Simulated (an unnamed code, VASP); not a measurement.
# CdS in two plane-wave programs

One calculation is typed for both programs; each brings its own data sets and cutoff. How far apart do they land? The cell is taken from a series of VASP runs on this material, whose earlier steps may have relaxed, scaled or displaced it; both programs get it as it stands.

Calculated with the unnamed code; plane waves, with VASP 6.6.1 beside it; band structure at PBE, band structure at r2SCAN and band structure at r2SCAN, spin-orbit coupling.

### Step 1. Set-up

It takes space group Fm-3m (No. 225, cubic). Conventional cell: a = 5.506 Å, b = 5.506 Å, c = 5.506 Å, α = 90.00°, β = 90.00°, γ = 90.00°. Cd has 6 S at 2.75 Å nearest. Nearest to S lie 6 Cd at 2.75 Å. Farther neighbours and most contacts between anions are not listed.

Structure file:

```cif
data_structure
_symmetry_space_group_name_H-M 'P 1'
_symmetry_Int_Tables_number 1
_cell_length_a 3.8937
_cell_length_b 3.8937
_cell_length_c 3.8937
_cell_angle_alpha 60.000
_cell_angle_beta 60.000
_cell_angle_gamma 60.000
_cell_volume 41.74
loop_
_atom_site_label
_atom_site_type_symbol
_atom_site_fract_x
_atom_site_fract_y
_atom_site_fract_z
_atom_site_occupancy
Cd1 Cd 0.00000 0.00000 0.00000 1
S2 S 0.50000 0.50000 0.50000 1
```

### Step 2. VASP: band structure, PBE

Levels along a path test the potential and the projectors away from the mesh points.

Lines of VASP's logs that name or quote its potential files are left out.

File INCAR:

```
SYSTEM = CdS
PREC = Accurate
ENCUT = 350
EDIFF = 1E-06
NELM = 100
ISMEAR = 0
SIGMA = 0.03
LREAL = .FALSE.
ALGO = Normal
GGA = PE
NBANDS = 21
LORBIT = 11
LWAVE = .FALSE.
LCHARG = .FALSE.
KPAR = 4
LASPH = .TRUE.
```

File POSCAR:

```
CdS
1.0
    0.0000000000      2.7532440000      2.7532440000
    2.7532440000      0.0000000000      2.7532440000
    2.7532440000      2.7532440000      0.0000000000
Cd S
1 1
Direct
    0.0000000000      0.0000000000      0.0000000000
    0.5000000000      0.5000000000      0.5000000000
```

File KPOINTS:

```
Automatic mesh
0
Gamma
6 6 6
0 0 0
```

File KPOINTS_OPT:

```
Line mode
10
Line-mode
Reciprocal
  0.00000000   0.00000000   0.00000000 GAMMA
  0.50000000   0.00000000   0.50000000 X

  0.50000000   0.00000000   0.50000000 X
  0.50000000   0.25000000   0.75000000 W

  0.50000000   0.25000000   0.75000000 W
  0.37500000   0.37500000   0.75000000 K

  0.37500000   0.37500000   0.75000000 K
  0.00000000   0.00000000   0.00000000 GAMMA

  0.00000000   0.00000000   0.00000000 GAMMA
  0.50000000   0.50000000   0.50000000 L

  0.50000000   0.50000000   0.50000000 L
  0.62500000   0.25000000   0.62500000 U

  0.62500000   0.25000000   0.62500000 U
  0.50000000   0.25000000   0.75000000 W

  0.50000000   0.25000000   0.75000000 W
  0.50000000   0.50000000   0.50000000 L

  0.50000000   0.50000000   0.50000000 L
  0.37500000   0.37500000   0.75000000 K

  0.62500000   0.25000000   0.62500000 U
  0.50000000   0.00000000   0.50000000 X
```

The projector-augmented-wave data sets are Cd and S (PBE family, release 64).

On the command line:

```console
$ mpirun -np 4 vasp_std
```

Numbers of over 12 decimals in the logs are rounded to 6 here.

Log:

```text
[banner, memory and clock lines left out]
running    4 mpi-ranks, on    1 nodes
 distrk:  each k-point on    1 cores,    4 groups
 distr:  one band on    1 cores,    1 groups

 POSCAR found type information on POSCAR CdS
 POSCAR found :  2 types and       2 ions
 LDA part: xc-table for (Slater+PW92), standard interpolation
 POSCAR, INCAR and KPOINTS ok, starting setup
 FFT: planning ... GRIDC
 FFT: planning ... GRID_SOFT
 FFT: planning ... GRID
 WAVECAR not read
 entering main loop
       N       E                     dE             d eps       ncg     rms          rms(c)
DAV:   1     0.895774550139E+02    0.89577E+02   -0.71414E+03   712   0.585E+02
DAV:   2    -0.313183398886E+01   -0.92709E+02   -0.86148E+02   785   0.184E+02
DAV:   3    -0.644432415368E+01   -0.33125E+01   -0.32954E+01   792   0.362E+01
DAV:   4    -0.645682343715E+01   -0.12499E-01   -0.12498E-01   742   0.221E+00
DAV:   5    -0.645689032311E+01   -0.66886E-04   -0.66886E-04   805   0.155E-01    0.730E+00
DAV:   6    -0.589514187221E+01    0.56175E+00   -0.53335E-01   847   0.848E+00    0.625E+00
DAV:   7    -0.586800321143E+01    0.27139E-01   -0.14677E-01   788   0.215E+00    0.318E+00
DAV:   8    -0.586629012595E+01    0.17131E-02   -0.14690E-02   742   0.113E+00    0.281E-01
DAV:   9    -0.586618174861E+01    0.10838E-03   -0.84277E-04   820   0.356E-01    0.598E-02
DAV:  10    -0.586623602404E+01   -0.54275E-04   -0.15397E-04   752   0.109E-01    0.552E-02
DAV:  11    -0.586625565482E+01   -0.19631E-04   -0.35734E-05   777   0.398E-02    0.163E-02
DAV:  12    -0.586625509992E+01    0.55491E-06   -0.97536E-07   668   0.567E-03
   1 F= -.58662551E+01 E0= -.58662551E+01  d E =-.543561E-10
 Start KPOINTS_OPT (optional k-point list driver)
k-point batch [1-16\100]
       N       E                     dE             ncg
DAV:   1     0.591665773155E+03   -0.52072E+04      696
DAV:   2    -0.941935179079E+03   -0.15336E+04      752
DAV:   3    -0.996039818194E+03   -0.54105E+02      810
DAV:   4    -0.996221203898E+03   -0.18139E+00      792
DAV:   5    -0.996222180467E+03   -0.97657E-03      816
DAV:   6    -0.996222188089E+03   -0.76225E-05      816
DAV:   7    -0.996222188154E+03   -0.64794E-07      649
[...]
k-point batch [97-100\100]
       N       E                     dE             ncg
DAV:   1     0.660414183535E+04   -0.21551E+04      192
DAV:   2     0.626476091726E+04   -0.33938E+03      199
DAV:   3     0.625355718315E+04   -0.11204E+02      208
DAV:   4     0.625351931961E+04   -0.37864E-01      198
DAV:   5     0.625351909290E+04   -0.22671E-03      198
DAV:   6     0.625351909088E+04   -0.20160E-05      217
DAV:   7     0.625351909086E+04   -0.18058E-07      161
```

Parts of OUTCAR (step 2):

```text
ion  position               nearest neighbor table
   1  0.000  0.000  0.000-   2 2.75   2 2.75   2 2.75   2 2.75   2 2.75   2 2.75
   2  0.500  0.500  0.500-   1 2.75   1 2.75   1 2.75   1 2.75   1 2.75   1 2.75

  LATTYP: Found a face centered cubic cell.
 ALAT       =     5.5064880000

 Subroutine GETGRP returns: Found 48 space group operations
 (whereof 48 operations were pure point group operations)

The static configuration has the point symmetry O_h .

 Found     16 irreducible k-points:

   k-points           NKPTS =     16   k-points in BZ     NKDIM =     16   number of bands    NBANDS=     21

   dimension x,y,z NGX =    24 NGY =   24 NGZ =   24
   dimension x,y,z NGXF=    48 NGYF=   48 NGZF=   48

   ENCUT  =  350.0 eV  25.72 Ry    5.07 a.u.   5.94  5.94  5.94*2*pi/ulx,y,z

   NELECT =      18.0000    total number of electrons

 k-points in reciprocal lattice and weights: Automatic mesh
   0.00000000  0.00000000  0.00000000       0.005
   0.16666667  0.00000000  0.00000000       0.037
   0.33333333  0.00000000  0.00000000       0.037
   0.50000000  0.00000000  0.00000000       0.019
   0.16666667  0.16666667  0.00000000       0.028
   0.33333333  0.16666667  0.00000000       0.111
   0.50000000  0.16666667  0.00000000       0.111
  -0.33333333  0.16666667  0.00000000       0.111
  -0.16666667  0.16666667  0.00000000       0.056
[...]
-0.33333333  0.33333333  0.16666667       0.111
  -0.33333333  0.50000000  0.16666667       0.056

 average (electrostatic) potential at core
       1 -38.1178       2 -87.7444

 E-fermi :   2.8448

 k-point     1 :       0.0000    0.0000    0.0000
  band No.  band energies     occupation
    ...
      5      -4.8478      2.00000
      6      -4.8478      2.00000
      7       2.0235      2.00000
      8       2.0235      2.00000
      9       2.0235      2.00000
     10       3.5463      0.00000
     11      11.9525      0.00000
     12      11.9525      0.00000
     13      11.9525      0.00000
     14      14.0303      0.00000
    ...

 k-point     2 :       0.1667    0.0000    0.0000
  band No.  band energies     occupation
    ...
      5      -4.8005      2.00000
      6      -4.8005      2.00000
      7       0.3544      2.00000
      8       2.1810      2.00000
      9       2.1810      2.00000
     10       5.1863      0.00000
     11      10.2552      0.00000
     12      11.1632      0.00000
     13      11.1632      0.00000
     14      13.0123      0.00000
    ...

 k-point     3 :       0.3333    0.0000    0.0000
  band No.  band energies     occupation
    ...
      5      -4.7035      2.00000
      6      -4.7035      2.00000
      7      -1.3655      2.00000
      8       2.5258      2.00000
      9       2.5258      2.00000
     10       6.3118      0.00000
     11       9.2694      0.00000
     12       9.3649      0.00000
     13       9.3649      0.00000
     14      13.8022      0.00000
    ...

  Total       -0.1366212     -0.1366212     -0.1366212     -0.0000000      0.0000000     -0.0000000
  in kB       -5.2440228     -5.2440228     -5.2440228     -0.0000000      0.0000000     -0.0000000
  external PRESSURE =      -5.2440228 kB  Pullay stress =       0.0000000 kB

  energy-cutoff  :      350.00
  volume of cell :       41.74
      direct lattice vectors                 reciprocal lattice vectors
     0.000000000  2.753244000  2.753244000    -0.181603955  0.181603955  0.181603955
     2.753244000  0.000000000  2.753244000     0.181603955 -0.181603955  0.181603955
     2.753244000  2.753244000  0.000000000     0.181603955  0.181603955 -0.181603955

 POSITION                                       TOTAL-FORCE (eV/Angst)
 -----------------------------------------------------------------------------------
      0.00000      0.00000      0.00000         0.000000     -0.000000     -0.000000
      2.75324      2.75324      2.75324        -0.000000      0.000000      0.000000
 -----------------------------------------------------------------------------------
    total drift:                                0.000000     -0.000000     -0.000000

  FREE ENERGIE OF THE ION-ELECTRON SYSTEM (eV)
  ---------------------------------------------------
  free  energy   TOTEN  =        -5.8662550999 eV

  energy  without entropy=       -5.8662550999  energy(sigma->0) =       -5.86625510

 total charge
# of ion       s       p       d       tot
------------------------------------------
    1        0.371   0.239   9.569  10.179
    2        1.340   2.366   0.000   3.705
--------------------------------------------------
tot          1.711   2.604   9.569  13.884

[... 3 further parts left out ...]
```

The run ends at a pressure of -0.52 GPa.

### Step 3. The unnamed code: band structure, PBE

The unnamed code runs on its default PAW (the set named soft_2) files.

The same cell, functional, mesh and smearing now go to the unnamed code, which takes its cutoff from its data sets.

File input.yaml:

```yaml
crystal:
  lattice:
    - [0.0, 2.753244, 2.753244]
    - [2.753244, 0.0, 2.753244]
    - [2.753244, 2.753244, 0.0]
  atoms:
    - { symbol: Cd, position: [0.0, 0.0, 0.0] }
    - { symbol: S, position: [0.5, 0.5, 0.5] }
hamiltonian:
  xc: pbe
  pseudopotentials: { kind: paw }
kpoints:
  mp_grid: { grid: [6, 6, 6] }
  band_path:
    path:
      - [0.0, 0.0, 0.0]
      - [0.16667, 0.0, 0.16667]
      - [0.33333, 0.0, 0.33333]
      - [0.5, 0.0, 0.5]
      - [0.5, 0.08333, 0.58333]
      - [0.5, 0.19444, 0.69444]
      - [0.5, 0.25, 0.75]
      - [0.45833, 0.29167, 0.75]
      - [0.40278, 0.34722, 0.75]
      - [0.375, 0.375, 0.75]
      - [0.20833, 0.20833, 0.41667]
      - [0.08333, 0.08333, 0.16667]
      - [0.0, 0.0, 0.0]
      - [0.22222, 0.22222, 0.22222]
      - [0.38889, 0.38889, 0.38889]
      - [0.51389, 0.47222, 0.51389]
      - [0.55556, 0.38889, 0.55556]
      - [0.61111, 0.27778, 0.61111]
      - [0.61111, 0.25, 0.63889]
      - [0.56944, 0.25, 0.68056]
      - [0.51389, 0.25, 0.73611]
      - [0.5, 0.27778, 0.72222]
      - [0.5, 0.38889, 0.61111]
      - [0.5, 0.47222, 0.52778]
      - [0.48611, 0.48611, 0.52778]
      - [0.43056, 0.43056, 0.63889]
      - [0.38889, 0.38889, 0.72222]
      - [0.59722, 0.19444, 0.59722]
      - [0.55556, 0.11111, 0.55556]
      - [0.5, 0.0, 0.5]
    npoints: 1
scf:
  occupations: { method: gaussian, width: 0.03 }
  n_extra_bands: 7
output:
  forces: true
  stress: true
  eigenvalues: true
```

On the command line:

```console
$ dft run input.yaml --threads 2 --pin off --max-ram 4608MiB --backend cpu --events-out ev --progress --plain --runs-dir out
```

Log:

```text
scf.n_extra_bands = 7 over 13 filled bands (N_el = 26.0): the run solves 20 bands
Engine: dft, aarch64-unknown-linux-gnu
Pseudopotentials: kind: paw
Pseudopotential: Cd, paw, valence charge 20, recommended cutoff 420 eV (normal), Cd.paw
Pseudopotential: S, paw, valence charge 6, recommended cutoff 420 eV (normal), S.paw
Functional definition: PBE
  parameter kappa = 0.804
  parameter beta = 0.066725
  exchange = pbe_x(kappa = kappa, mu = beta*pi^2/3)
  correlation = pbe_c(beta = beta)
Crystal: 2 atoms, lattice volume = 41.741 Å³
Basis set: ecut = 420 eV, 869 PW (Γ), exchange–correlation on 54×54×54 points (8 copies of the dense FFT grid, shifted against one another)
Bands: 20, of which v1, the nominal top of the filled ones, is band 13 counted from 1 (12 counted from 0)
Symmetry: 48 space group operations
Space group: Fm-3m (ITA 225), of the structure as read, at distance tolerance 3.5e-5 Å
k-points: 16 of 216
Non-local potential: Cd, projectors of the file, l = 0: 3, l = 1: 2, l = 2: 2, l = 3: 1
Non-local potential: S, projectors of the file, l = 0: 2, l = 1: 2, l = 2: 2
PAW form: soft (Blöchl's): semilocal exchange-correlation on the pseudo side does not see the compensation charge
PAW one-centre angular grid: Cd, 590 points (default); XC on 64 Gauss nodes
PAW one-centre angular grid: S, 110 points (default); XC on 64 Gauss nodes
Initial density: superposition of atomic densities (neutral atoms: chi_scale 0, normalization atom), corrected by the library's trained network
Initial wavefunctions: pseudopotential atomic-orbital guess
Functional: x = pbe(κ = 0.804, μ = 0.219515), c = pbe(β = 0.066725)
SCF iter   1: F=—  HF=-9157.551258 eV  |F-HF|=—  |Δ(HF+E_count)|=         —  Δρ=1.30e-3  dr2=9.86e-4  ethr=1.77e-3  ⟨swp⟩=4.9  Hψ=1489  notcnv=0  defer=1
preconditioner: auto → none  [insulator: Δε(μ)=0.277 eV  Ē_g=15.087 eV  σ=0.030 eV  W_gap=1.00  n_scr=14 (ndim 8)  ℏωp=24.4 eV  f_vac=0.007  D(μ)=0.00/eV (n_scr^D=0)  ε∞_Penn≈3.6]
SCF iter   2: F=—  HF=-9157.551846 eV  |F-HF|=—  |Δ(HF+E_count)|=   5.87e-4  Δρ=5.28e-4  dr2=1.19e-4  ethr=3.79e-6  ⟨swp⟩=2.2  Hψ=600  notcnv=0  defer=28
SCF iter   3: F=—  HF=-9157.551857 eV  |F-HF|=—  |Δ(HF+E_count)|=   1.11e-5  Δρ=2.21e-4  dr2=1.58e-5  ethr=4.58e-7  ⟨swp⟩=2.3  Hψ=402  notcnv=0  defer=28
SCF iter   4: F=—  HF=-9157.551884 eV  |F-HF|=—  |Δ(HF+E_count)|=   2.77e-5  Δρ=1.10e-4  dr2=3.29e-6  ethr=6.09e-8  ⟨swp⟩=2.0  Hψ=392  notcnv=0  defer=28
SCF iter   5: F=—  HF=-9157.551885 eV  |F-HF|=—  |Δ(HF+E_count)|=   7.54e-7  Δρ=1.76e-5  dr2=1.02e-7  ethr=1.27e-8  ⟨swp⟩=2.5  Hψ=497  notcnv=0  defer=28
SCF iter   6: F=-9157.551885 eV  HF=-9157.551885 eV  |F-HF|=8.53e-9  |Δ(HF+E_count)|=   5.82e-8  Δρ=4.87e-6  dr2=1.26e-8  ethr=3.85e-10  ⟨swp⟩=8.1  Hψ=1446  notcnv=0
SCF 1 converged in 6 iterations: F = -9157.551885 eV  dr2 = 1.26e-8
  greatest PAW one-centre occupation: 1.000 electrons in one spin orbital (limit 2), on the Cd atom at site 0 (counted from 0), in its partial waves of l = 0
NSCF: frozen V_eff on 30 k-points
SCF converged after 6 iterations
Free energy (F): -9157.551885 eV
Harris-Foulkes:  -9157.551885 eV  (|F-HF|=8.53e-9)
Internal energy: -9157.551885 eV  (E = F + TS)
E sigma→0 (E₀):  -9157.551885 eV
Fermi energy:    9.509045 eV
--- Per-component energies (eV) ---
  E_band       = -446.952366
  E_kinetic    = 610.961930
  E_local      = -3570.065410  (includes V_loc(G=0)·N_el)
  E_nonlocal   = 63.100770
  E_hartree    = 1652.197657
  E_xc         = -273.347143
  E_vxc        = -308.425268  (∫ρ·V_xc dr)
  E_paw        = -4684.712388  (= ΣΔE_a)
  E_vpaw       = -546.920242  (= ΣTr[D̂ρ^β])
  E_aug_tail   = 0.000016  (compensation charges beyond the density's cutoff)
  E_ewald      = -2955.687317
  E_smearing   = -0.000000  (= −TS)
  E_closure    = -0.000000  (closes the sum)
  Σ components = -9157.551885   (vs F -9157.551885, Δ=0.00e0)
--- Forces (eV/Å), atoms counted from 1 ---
  atom   1  Cd    -0.00000000     0.00000000    -0.00000000
  atom   2  S      0.00000000    -0.00000000     0.00000000
  max |Σ_I F_I| component: 2.89e-30 eV/Å
--- Stress (GPa, compression-positive) ---
       -0.421316      -0.000000       0.000000
        0.000000      -0.421316      -0.000000
       -0.000000      -0.000000      -0.421316
  P = ⅓ Tr σ = -0.4213 GPa (-4.213 kbar)
--- Band table (eV; the first three rows and the last of 16) ---
  k-point 0: bands = [... 9 lower, 1.7994, 8.6638, 8.6638, 8.6638, 10.2142, 18.5505, 18.5505, 18.5505, ... 3 higher]
  k-point 1: bands = [... 9 lower, 1.8465, 7.0070, 8.8255, 8.8255, 11.8491, 16.8641, 17.7788, 17.7788, ... 3 higher]
  k-point 2: bands = [... 9 lower, 1.9433, 5.2938, 9.1788, 9.1788, 12.9661, 15.9099, 15.9903, 15.9903, ... 3 higher]
  k-point 15: bands = [... 9 lower, 2.5585, 5.7819, 6.7112, 6.7859, 11.7463, 16.1659, 17.2527, 17.9194, ... 3 higher]
```

Elapsed: 1.6 s, on 2 threads of Arm Neoverse N1, shared host; peak memory 0.26 GiB.

In the SCF lines HF is the Harris–Foulkes energy and dr2 the Hartree energy of the density residual, in eV; the loop may stop once dr2 is under the threshold and the program's other checks hold. Hψ counts applications of the Hamiltonian.

### Step 4. Differences

Known differences besides the potentials themselves: the data sets hold 26 valence electrons in the unnamed code (default PAW (the set named soft_2) files) and 18 in VASP; the cutoff is 420 eV in the unnamed code and 350 eV in VASP. Total energies have different zeros and are not compared.

The two programs side by side:

| quantity | unnamed code | VASP | difference |
| --- | --- | --- | --- |
| pressure (GPa) | -0.42 | -0.52 | +0.10 |
| gap over the path points (eV) | 0.254 | 0.237 | +0.017 |

Levels at points of the path, from each program's valence-band top (eV; 4 filled, then empty):

| k (reciprocal lattice) | unnamed code | VASP |
| --- | --- | --- |
| 0.000 0.000 0.000 | -7.58 -0.72 -0.72 -0.72 0.83 9.17 9.17 | -7.58 -0.70 -0.70 -0.70 0.82 9.22 9.22 |
| 0.167 0.000 0.167 | -7.53 -2.07 -1.02 -1.02 3.00 6.93 7.69 | -7.53 -2.07 -1.01 -1.01 2.99 6.95 7.74 |
| 0.333 0.000 0.333 | -7.41 -3.19 -1.70 -1.70 1.65 6.46 7.88 | -7.40 -3.20 -1.70 -1.70 1.64 6.48 7.88 |
| 0.500 0.000 0.500 | -6.68 -4.10 -2.06 -2.06 0.25 6.05 9.70 | -6.67 -4.11 -2.06 -2.06 0.24 6.07 9.73 |
| 0.500 0.083 0.583 | -6.74 -3.97 -2.34 -2.21 0.94 6.24 9.36 | -6.73 -3.98 -2.34 -2.21 0.93 6.26 9.40 |
| 0.500 0.194 0.694 | -6.84 -3.44 -2.76 -2.74 2.84 7.03 7.28 | -6.83 -3.45 -2.76 -2.74 2.83 7.07 7.29 |
| 0.500 0.250 0.750 | -6.86 -3.10 -3.10 -2.79 3.35 6.67 7.60 | -6.85 -3.11 -3.11 -2.80 3.34 6.68 7.65 |
| 0.458 0.292 0.750 | -6.88 -3.33 -3.21 -2.30 3.04 6.71 7.51 | -6.88 -3.34 -3.22 -2.31 3.03 6.74 7.55 |
| 0.403 0.347 0.750 | -6.94 -3.50 -3.40 -1.50 2.25 6.58 8.44 | -6.93 -3.51 -3.41 -1.50 2.24 6.62 8.46 |
| 0.375 0.375 0.750 | -6.95 -3.52 -3.43 -1.35 2.10 6.56 8.54 | -6.94 -3.53 -3.43 -1.35 2.08 6.59 8.60 |

Among the levels compared at these points, filled levels agree within 14 meV and empty ones within 56 meV. The unnamed code's pressure holds a Pulay correction of 0.04 GPa; VASP's holds none.

### Step 5. Further runs

Further runs change the set-up of one program: the unnamed code's method, potentials or start, or VASP's data sets, cutoff or form of LDA. The table gives the unnamed code less VASP for each quantity, since a change that brings one quantity closer may part another.

| run | pressure (GPa) | gap over the path points (eV) |
| --- | --- | --- |
| as above | 0.10 | 0.017 |
| unnamed code's all-electron LAPW method | 0.11 | 0.018 |

The further unnamed-code run took 7.2 s on 2 threads of Arm Neoverse N1, shared host.

(Part 1 of 2 ends here.)

[Lines on the potential files, build, host, timing and source positions are cut from VASP's logs without a mark.]

[Logs are printed without paths, hosts, clocks, repeated set-up lines and the standing remarks that a program may print on its own settings, such as how far it seeks lower states.]

[Hosts, paths, dates, database ids (printed as entryN), source tags and the programs' standing remarks are cut or masked in the printed files.]
